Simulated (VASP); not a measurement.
# CuBiSeO: band edges, masses and strain

Wanted: where the band edges of CuBiSeO lie, how heavy the carriers are and how strain moves the gap. The start is a computed cell from the Materials Project.

Main program and level: VASP 6.6.1; LDA, no spin polarisation; plane waves and PAW (Cu, Bi_d, Se, O), in the first sound run; inputs show where later runs differ.

**1. The starting structure**

Symmetry: P4/nmm, No. 129, tetragonal system. The conventional cell has a = 3.950 Å, b = 3.950 Å, c = 9.068 Å, α = 90.00°, β = 90.00°, γ = 90.00°. Nearest to Cu lie 4 Se at 2.52 Å and 4 Cu at 2.79 Å. Bi has 4 O at 2.35 Å and 4 Se at 3.27 Å nearest. Se has 4 Cu at 2.52 Å and 4 Bi at 3.27 Å nearest. O has 4 Bi at 2.35 Å nearest. Farther neighbours and most contacts between anions are not listed.

Structure file:

```cif
data_structure
_symmetry_space_group_name_H-M 'P 1'
_symmetry_Int_Tables_number 1
_cell_length_a 3.9497
_cell_length_b 3.9497
_cell_length_c 9.0675
_cell_angle_alpha 90.000
_cell_angle_beta 90.000
_cell_angle_gamma 90.000
_cell_volume 141.46
loop_
_atom_site_label
_atom_site_type_symbol
_atom_site_fract_x
_atom_site_fract_y
_atom_site_fract_z
_atom_site_occupancy
Cu1 Cu 0.00000 0.00000 0.50000 1
Cu2 Cu 0.50000 0.50000 0.50000 1
Bi3 Bi 0.00000 0.50000 0.86018 1
Bi4 Bi 0.50000 0.00000 0.13982 1
Se5 Se 0.50000 0.00000 0.67282 1
Se6 Se 0.00000 0.50000 0.32718 1
O7 O 0.50000 0.50000 0.00000 1
O8 O 0.00000 0.00000 0.00000 1
```

**2. Relaxation of the atoms**

The cell is kept as given; the atoms are relaxed first, so that no residual force shifts the band edges.

INCAR reads:

```
SYSTEM = CuBiSeO
PREC = Accurate
ENCUT = 520
EDIFF = 1E-06
NELM = 100
ISMEAR = 0
SIGMA = 0.02
LREAL = .FALSE.
ALGO = Normal
GGA = CA
NBANDS = 47
LORBIT = 11
LWAVE = .FALSE.
LCHARG = .FALSE.
KPAR = 8
IBRION = 2
NSW = 40
ISIF = 2
EDIFFG = -0.005
```

POSCAR reads:

```
CuBiSeO
1.0
    3.9497130000      0.0000000000      0.0000000000
    0.0000000000      3.9497130000      0.0000000000
    0.0000000000      0.0000000000      9.0675050000
Cu Bi Se O
2 2 2 2
Direct
    0.0000000000      0.0000000000      0.5000000000
    0.5000000000      0.5000000000      0.5000000000
    0.0000000000      0.5000000000      0.8601790000
    0.5000000000      0.0000000000      0.1398210000
    0.5000000000      0.0000000000      0.6728240000
    0.0000000000      0.5000000000      0.3271760000
    0.5000000000      0.5000000000      0.0000000000
    0.0000000000      0.0000000000      0.0000000000
```

KPOINTS reads:

```
Automatic mesh
0
Gamma
8 8 4
0 0 0
```

The projector-augmented-wave data sets are Cu, Bi_d, Se and O (LDA family, release 64).

The run is started by

```
> mpirun -np 8 vasp_std
```

The log of the run:

```text
[banner, memory and clock lines left out]
running    8 mpi-ranks, on    1 nodes
 distrk:  each k-point on    1 cores,    8 groups
 distr:  one band on    1 cores,    1 groups

 POSCAR found type information on POSCAR CuBiSeO
 POSCAR found :  4 types and       8 ions
|                                                                             |
|           W    W    AA    RRRRR   N    N  II  N    N   GGGG   !!!           |
|           W    W   A  A   R    R  NN   N  II  NN   N  G    G  !!!           |
|           W    W  A    A  R    R  N N  N  II  N N  N  G       !!!           |
|           W WW W  AAAAAA  RRRRR   N  N N  II  N  N N  G  GGG   !            |
|           WW  WW  A    A  R   R   N   NN  II  N   NN  G    G                |
|           W    W  A    A  R    R  N    N  II  N    N   GGGG   !!!           |
|                                                                             |
|     For optimal performance we recommend to set                             |
|       NCORE = 2 up to number-of-cores-per-socket                            |
|     NCORE specifies how many cores store one orbital (NPAR=cpu/NCORE).      |
|     This setting can greatly improve the performance of VASP for DFT.       |
|     The default, NCORE=1 might be grossly inefficient on modern             |
|     multi-core architectures or massively parallel machines. Do your        |
|     Unfortunately you need to use the default for GW and RPA                |
|     calculations (for HF NCORE is supported but not extensively tested      |
|     yet).                                                                   |
|                                                                             |

 LDA part: xc-table for (Slater(with rela. corr.)+CA(PZ))
 , standard interpolation
 POSCAR, INCAR and KPOINTS ok, starting setup
 FFT: planning ... GRIDC
 FFT: planning ... GRID_SOFT
 FFT: planning ... GRID
 WAVECAR not read
 entering main loop
       N       E                     dE             d eps       ncg     rms          rms(c)
DAV:   1     0.883914963178E+03    0.88391E+03   -0.35229E+04  4230   0.207E+03
DAV:   2     0.110529279807E+03   -0.77339E+03   -0.74486E+03  4300   0.546E+02
DAV:   3    -0.368839343898E+02   -0.14741E+03   -0.14145E+03  5508   0.236E+02
DAV:   4    -0.486712492593E+02   -0.11787E+02   -0.11599E+02  5935   0.688E+01
DAV:   5    -0.490462956602E+02   -0.37505E+00   -0.37429E+00  6462   0.140E+01    0.155E+01
DAV:   6    -0.456922644789E+02    0.33540E+01   -0.42677E+01  6335   0.942E+01    0.997E+00
DAV:   7    -0.436089953886E+02    0.20833E+01   -0.12095E+01  5676   0.710E+01    0.383E+00
DAV:   8    -0.436926209432E+02   -0.83626E-01   -0.23903E+00  6034   0.747E+00    0.183E+00
DAV:   9    -0.436561693473E+02    0.36452E-01   -0.11374E-01  5975   0.254E+00    0.457E-01
DAV:  10    -0.436547050800E+02    0.14643E-02   -0.52919E-02  6031   0.351E+00    0.293E-01
DAV:  11    -0.436535379050E+02    0.11672E-02   -0.95138E-03  6492   0.176E+00    0.778E-02
DAV:  12    -0.436536396289E+02   -0.10172E-03   -0.11305E-03  6418   0.544E-01    0.548E-02
DAV:  13    -0.436535856093E+02    0.54020E-04   -0.42508E-04  6637   0.347E-01    0.121E-02
DAV:  14    -0.436535885474E+02   -0.29381E-05   -0.70357E-05  5945   0.776E-02    0.877E-03
DAV:  15    -0.436535880785E+02    0.46893E-06   -0.55366E-06  5223   0.181E-02
   1 F= -.43653588E+02 E0= -.43653588E+02  d E =-.436536E+02
 curvature:   0.00 expect dE= 0.000E+00 dE for cont linesearch  0.000E+00
 trial: gam= 0.00000 g(F)=  0.264E-01 g(S)=  0.000E+00 ort = 0.000E+00 (trialstep = 0.100E+01)
 search vector abs. value=  0.264E-01
 bond charge predicted
       N       E                     dE             d eps       ncg     rms          rms(c)
DAV:   1    -0.436557547740E+02   -0.21662E-02   -0.52079E+00  4779   0.822E+00    0.312E-01
DAV:   2    -0.436723504607E+02   -0.16596E-01   -0.19461E-01  6792   0.345E+00    0.207E-01
DAV:   3    -0.436723104632E+02    0.39998E-04   -0.93487E-03  6176   0.120E+00    0.121E-01
DAV:   4    -0.436720610522E+02    0.24941E-03   -0.10958E-03  6613   0.491E-01    0.844E-02
DAV:   5    -0.436718881630E+02    0.17289E-03   -0.58005E-04  5628   0.199E-01    0.266E-02
DAV:   6    -0.436718863345E+02    0.18285E-05   -0.69130E-05  6336   0.733E-02    0.114E-02
DAV:   7    -0.436718856263E+02    0.70822E-06   -0.59807E-06  5036   0.163E-02
   2 F= -.43671886E+02 E0= -.43671850E+02  d E =-.182975E-01
[...]
3 F= -.43675479E+02 E0= -.43675400E+02  d E =-.218914E-01
[...]
4 F= -.43675494E+02 E0= -.43675414E+02  d E =-.219062E-01
[...]
5 F= -.43677913E+02 E0= -.43677832E+02  d E =-.241871E-02
 trial-energy change:   -0.002419  1 .order   -0.002424   -0.003284   -0.001564
 step:   2.1704(harm=  2.1704)  dis= 0.01733  next Energy=   -43.678629 (dE=-0.313E-02)
 bond charge predicted
       N       E                     dE             d eps       ncg     rms          rms(c)
DAV:   1    -0.436773872218E+02    0.52648E-03   -0.30944E-01  4319   0.216E+00    0.121E-01
DAV:   2    -0.436786602013E+02   -0.12730E-02   -0.13966E-02  6075   0.776E-01    0.415E-02
DAV:   3    -0.436786539174E+02    0.62839E-05   -0.55892E-04  6405   0.321E-01    0.376E-02
DAV:   4    -0.436786437389E+02    0.10179E-04   -0.81068E-05  6454   0.129E-01    0.224E-02
DAV:   5    -0.436786368655E+02    0.68734E-05   -0.16413E-05  5611   0.280E-02    0.109E-02
DAV:   6    -0.436786362697E+02    0.59577E-06   -0.61256E-06  4567   0.128E-02
   6 F= -.43678636E+02 E0= -.43678554E+02  d E =-.314200E-02
 curvature:  -1.20 expect dE=-0.135E-05 dE for cont linesearch -0.441E-07
 trial: gam=-0.00910 g(F)=  0.112E-05 g(S)=  0.000E+00 ort = 0.108E-04 (trialstep = 0.134E+01)
 search vector abs. value=  0.119E-05
 reached required accuracy - stopping structural energy minimisation
```

Elapsed: 3.7 min, on 8 MPI ranks of AMD EPYC 7R43, shared host; peak memory 3.2 GiB; 30 min of CPU time.

The logs omit lines about the potential files and the build; timing stands in the text.

Parts of OUTCAR (step 2):

```text
ion  position               nearest neighbor table
   1  0.000  0.000  0.500-   5 2.52   6 2.52   6 2.52   5 2.52   2 2.79   2 2.79   2 2.79   2 2.79

  LATTYP: Found a simple tetragonal cell.
 ALAT       =     3.9497130000
 C/A-ratio  =     2.2957376903

 Subroutine GETGRP returns: Found 16 space group operations
 (whereof  8 operations were pure point group operations)

The static configuration has the point symmetry D_2d.
 The point group associated with its full space group is D_4h.

 Found     45 irreducible k-points:

   k-points           NKPTS =     45   k-points in BZ     NKDIM =     45   number of bands    NBANDS=     47

   dimension x,y,z NGX =    30 NGY =   30 NGZ =   70
   dimension x,y,z NGXF=    60 NGYF=   60 NGZF=  140

   ENCUT  =  520.0 eV  38.22 Ry    6.18 a.u.   7.34  7.34 16.86*2*pi/ulx,y,z

   NELECT =      76.0000    total number of electrons

 k-points in reciprocal lattice and weights: Automatic mesh
   0.00000000  0.00000000  0.00000000       0.004
   0.12500000  0.00000000  0.00000000       0.016
   0.25000000  0.00000000  0.00000000       0.016
   0.37500000  0.00000000  0.00000000       0.016
   0.50000000  0.00000000  0.00000000       0.008
   0.12500000  0.12500000  0.00000000       0.016
   0.25000000  0.12500000  0.00000000       0.031
   0.37500000  0.12500000  0.00000000       0.031
   0.50000000  0.12500000  0.00000000       0.016
[...]
0.50000000  0.37500000  0.50000000       0.016
   0.50000000  0.50000000  0.50000000       0.004

 average (electrostatic) potential at core
       1 -64.5729       2 -64.5729       3-105.1795       4-105.1795       5 -57.6955
       6 -57.6955       7 -70.3711       8 -70.3711

 E-fermi :   6.7592

 k-point     1 :       0.0000    0.0000    0.0000
  band No.  band energies     occupation
    ...
     34       5.2777      2.00000
     35       5.4148      2.00000
     36       5.9235      2.00000
     37       6.3937      2.00000
     38       6.3937      2.00000
     39       6.8274      0.00000
     40       7.5132      0.00000
     41       9.6373      0.00000
     42       9.6373      0.00000
     43      10.1017      0.00000
    ...

 k-point     2 :       0.1250    0.0000    0.0000
  band No.  band energies     occupation
    ...
     34       5.1320      2.00000
     35       5.5780      2.00000
     36       6.0378      2.00000
     37       6.2700      2.00000
     38       6.4469      2.00000
     39       7.4507      0.00000
     40       7.8428      0.00000
     41       8.8652      0.00000
     42       9.5774      0.00000
     43       9.9517      0.00000
    ...

 k-point     3 :       0.2500    0.0000    0.0000
  band No.  band energies     occupation
    ...
     34       4.9189      2.00000
     35       5.8472      2.00000
     36       6.1052      2.00000
     37       6.2972      2.00000
     38       6.5680      2.00000
     39       8.0097      0.00000
     40       8.3385      0.00000
     41       8.6054      0.00000
     42       9.4099      0.00000
     43       9.4364      0.00000
    ...

  Total       -5.3469209     -5.3469209     -4.5089747      0.0000000     -0.0000000      0.0000000
  in kB      -60.5613380    -60.5613380    -51.0704284      0.0000000     -0.0000000      0.0000000
  external PRESSURE =     -57.3977014 kB  Pullay stress =       0.0000000 kB

  energy-cutoff  :      520.00
  volume of cell :      141.46
      direct lattice vectors                 reciprocal lattice vectors
     3.949713000  0.000000000  0.000000000     0.253182953  0.000000000  0.000000000
     0.000000000  3.949713000  0.000000000     0.000000000  0.253182953  0.000000000
     0.000000000  0.000000000  9.067505000     0.000000000  0.000000000  0.110283920

 POSITION                                       TOTAL-FORCE (eV/Angst)
 -----------------------------------------------------------------------------------
      3.94971      3.94971      4.53375        -0.000000      0.000000      0.000000
      1.97486      1.97486      4.53375         0.000000     -0.000000      0.000000
      3.94971      1.97486      7.82268         0.000000     -0.000000     -0.003299
      1.97486      3.94971      1.24482         0.000000     -0.000000      0.003299
      1.97486      3.94971      6.05447         0.000000      0.000000      0.000846
      3.94971      1.97486      3.01304         0.000000     -0.000000     -0.000846
      1.97486      1.97486      0.00000         0.000000     -0.000000      0.000000
      3.94971      0.00000      0.00000         0.000000      0.000000      0.000000
 -----------------------------------------------------------------------------------
    total drift:                                0.000000      0.000000      0.000000

  FREE ENERGIE OF THE ION-ELECTRON SYSTEM (eV)
  ---------------------------------------------------
  free  energy   TOTEN  =       -43.6786362697 eV

  energy  without entropy=      -43.6784725355  energy(sigma->0) =      -43.67855440

 reached required accuracy - stopping structural energy minimisation

 total charge
# of ion       s       p       d       tot
------------------------------------------
    1        0.354   0.323   9.280   9.957
    2        0.354   0.323   9.280   9.957
    3        1.633   0.898  10.003  12.534
    4        1.633   0.898  10.003  12.534
    5        1.450   2.344   0.049   3.843
    6        1.450   2.344   0.049   3.843
    7        1.570   3.373   0.000   4.943
    8        1.570   3.373   0.000   4.943
--------------------------------------------------
tot         10.015  13.875  38.665  62.554

[... 3 further parts left out ...]
```

CONTCAR:

```
CuBiSeO
   1.00000000000000
     3.9497130000000000    0.0000000000000000    0.0000000000000000
     0.0000000000000000    3.9497130000000000    0.0000000000000000
     0.0000000000000000    0.0000000000000000    9.0675050000000006
  Cu              Bi              Se              O
     2     2     2     2
Direct
     1.0000000000000000    1.0000000000000000    0.5000000000000000
     0.5000000000000000    0.5000000000000000    0.5000000000000000
     1.0000000000000000    0.5000000000000000    0.8627160189313537
     0.5000000000000000    1.0000000000000000    0.1372839810686462
     0.5000000000000000    1.0000000000000000    0.6677103665613932
     1.0000000000000000    0.5000000000000000    0.3322896334386069
     0.5000000000000000    0.5000000000000000    0.0000000000000000
     1.0000000000000000    0.0000000000000000    0.0000000000000000
```

This run has no spin polarisation, although Cu can carry a moment. The run keeps the 16 symmetry operations of its start, so it cannot find a distortion of lower symmetry.

The steps of the relaxation:

```csv
step,energy less that of the first step (eV),largest force (eV/Å)
1,0.0000,0.3817
2,-0.0183,0.2168
3,-0.0219,0.1312
4,-0.0219,0.1261
5,-0.0243,0.0594
6,-0.0250,0.0033
```

The atoms that moved most (Å):

```csv
atom,dx,dy,dz,length
Se5,0.000,0.000,-0.046,0.046
Se6,0.000,0.000,0.046,0.046
Bi3,0.000,0.000,0.023,0.023
Bi4,0.000,0.000,-0.023,0.023
```

Final coordinates:

```cif
data_structure
_symmetry_space_group_name_H-M 'P 1'
_symmetry_Int_Tables_number 1
_cell_length_a 3.9497
_cell_length_b 3.9497
_cell_length_c 9.0675
_cell_angle_alpha 90.000
_cell_angle_beta 90.000
_cell_angle_gamma 90.000
_cell_volume 141.46
loop_
_atom_site_label
_atom_site_type_symbol
_atom_site_fract_x
_atom_site_fract_y
_atom_site_fract_z
_atom_site_occupancy
Cu1 Cu 0.00000 0.00000 0.50000 1
Cu2 Cu 0.50000 0.50000 0.50000 1
Bi3 Bi 0.00000 0.50000 0.86272 1
Bi4 Bi 0.50000 0.00000 0.13728 1
Se5 Se 0.50000 0.00000 0.66771 1
Se6 Se 0.00000 0.50000 0.33229 1
O7 O 0.50000 0.50000 0.00000 1
O8 O 0.00000 0.00000 0.00000 1
```

This step gave:

```yaml
scf_cycles: 45
electrons: 76
bands: 47
irreducible_k_points: 45
symmetry_operations: 16
free_energy_toten: -43.68 eV
energy_at_zero_smearing: -43.68 eV
fermi_energy: 6.759 eV
pressure: -5.740 GPa
metallic: yes
```

The relaxation ends 3.1 meV an atom lower, with a largest force of 0.0033 eV/Å.

(Part 1 of 3 ends here.)

[Lines on the potential files, build, host, timing and source positions are cut from VASP's logs without a mark.]

[Logs are printed without paths, hosts, clocks, repeated set-up lines and the standing remarks that a program may print on its own settings, such as how far it seeks lower states.]

[Hosts, paths, dates, database ids (printed as entryN), source tags and the programs' standing remarks are cut or masked in the printed files.]

[In band tables of VASP the shares of atoms and orbitals are scaled to a sum of 1 inside the atoms' spheres.]
